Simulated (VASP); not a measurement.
# SrSi3Au: single point with PBE

Crystal: SrSi3Au.

```
CELL_PARAMETERS angstrom
-2.21381 2.21381 4.95485
2.21381 -2.21381 4.95485
2.21381 2.21381 -4.95485
ATOMIC_POSITIONS crystal
Au 0.63324 0.63324 0.00000
Sr 0.99907 0.99907 0.00000
Si 0.75583 0.25583 0.50000
Si 0.25583 0.75583 0.50000
Si 0.37854 0.37854 0.00000
```

The cell is a database's computed one.

```yaml
Program: VASP 6.6.1
Task: single point
Functional: PBE
Potentials_or_basis: VASP PAW PBE potentials, release 64 (Au, Sr_sv, Si)
Cutoff: 520 eV
k_mesh: 9 × 9 × 9
Occupations: gaussian, width 0.012 eV
Spin: no spin polarisation
Further_INCAR_settings: ALGO = Normal; EDIFF = 1e-07
```

```yaml
Pressure: 1.2 GPa
Largest_force: 0.102 eV/Å
Band_gap_on_the_k_mesh: none (metal or under the smearing width)
```

Forces on the atoms (eV/Å):
```
Au   0.000  0.000 -0.085
Sr   0.000  0.000  0.013
Si   0.000  0.000 -0.015
Si   0.000  0.000 -0.015
Si   0.000  0.000  0.102
```

Stress tensor (GPa, compression positive):
```
0.93 0.00 0.00
0.00 0.93 0.00
0.00 0.00 1.83
```

Levels at points of the mesh, in eV from the Fermi level:
```csv
k point,band 15,band 16,band 17,band 18,band 19,band 20
"(0.00, 0.00, 0.00)",-3.24,-0.19,0.03,0.03,0.46,3.57
```

Run time: 9.5 min on 1 thread of AMD EPYC 7571 (shared host), peak memory 0.4 GiB.

The run has no spin-orbit coupling, so splittings on Au are missing.
